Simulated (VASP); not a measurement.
# KHoO3 in VASP: convergence with PREC

KHoO3:

```
Ho K O
1.0
     4.44835    0.00000    0.00000
     0.00000    4.44835    0.00000
     0.00000    0.00000    4.44835
Ho K O
1 1 3
Direct
  0.50423 0.50319 0.49924
  0.00282 0.00124 0.99698
  0.00323 0.49961 0.49678
  0.49908 0.99960 0.49473
  0.50424 0.49884 0.99072
```

The cell comes from a database or a generator and needn't be the stable form of this composition.

The cell isn't the ideal one: atoms moved at random, drawn with an rms of 0.02 Å.

| Quantity | Value |
| --- | --- |
| Program | VASP 6.6.1 |
| Task | single point |
| Functional | LDA |
| Potentials or basis | VASP PAW PBE potentials, release 64 (Ho_3, K_sv, O), 4f in core |
| Cutoff | 600 eV |
| k mesh | 5 × 5 × 5 |
| Occupations | gaussian, width 0.02 eV |
| Spin | collinear spin, ferromagnetic start |
| Starting moments | [4.0, 0.0, 0.0, 0.0, 0.0] μB |

These are the settings of the first run; the series varies PREC, with any setting tied to it.

Hardware: 1 thread of Intel(R) Xeon(R) 6975P-C (Granite Rapids), on a shared host.

| PREC | energy less the tightest run, at zero smearing (meV/atom) | pressure (GPa) | largest force (eV/Å) | SCF cycles | CPU time (s) | peak memory (GiB) |
| --- | --- | --- | --- | --- | --- | --- |
| Low | -0.77 | -6.51 | 0.414 | 20 | 98 | 0.32 |
| Medium | -0.08 | -6.56 | 0.410 | 20 | 100 | 0.32 |
| Single | -0.07 | -6.56 | 0.410 | 20 | 130 | 0.32 |
| Normal | -0.01 | -6.56 | 0.410 | 20 | 100 | 0.35 |
| High | 0.00 | -6.56 | 0.409 | 20 | 130 | 0.33 |
| Accurate | 0.00 | -6.56 | 0.410 | 20 | 130 | 0.37 |

Against the tightest run, the energy stays within 1 meV/atom from Low on; the pressure stays within 0.1 GPa from Low on; the largest force stays within 0.005 eV/Å from Low on. The tightest run that finished is the yardstick and may itself not be fully converged.

Caveat, for the tightest run too: the magnetic or orbital state may not be the lowest; the PAW data sets were made with another functional, which shifts forces and pressure a little. The state reached can hang on the start; a lower one may exist.
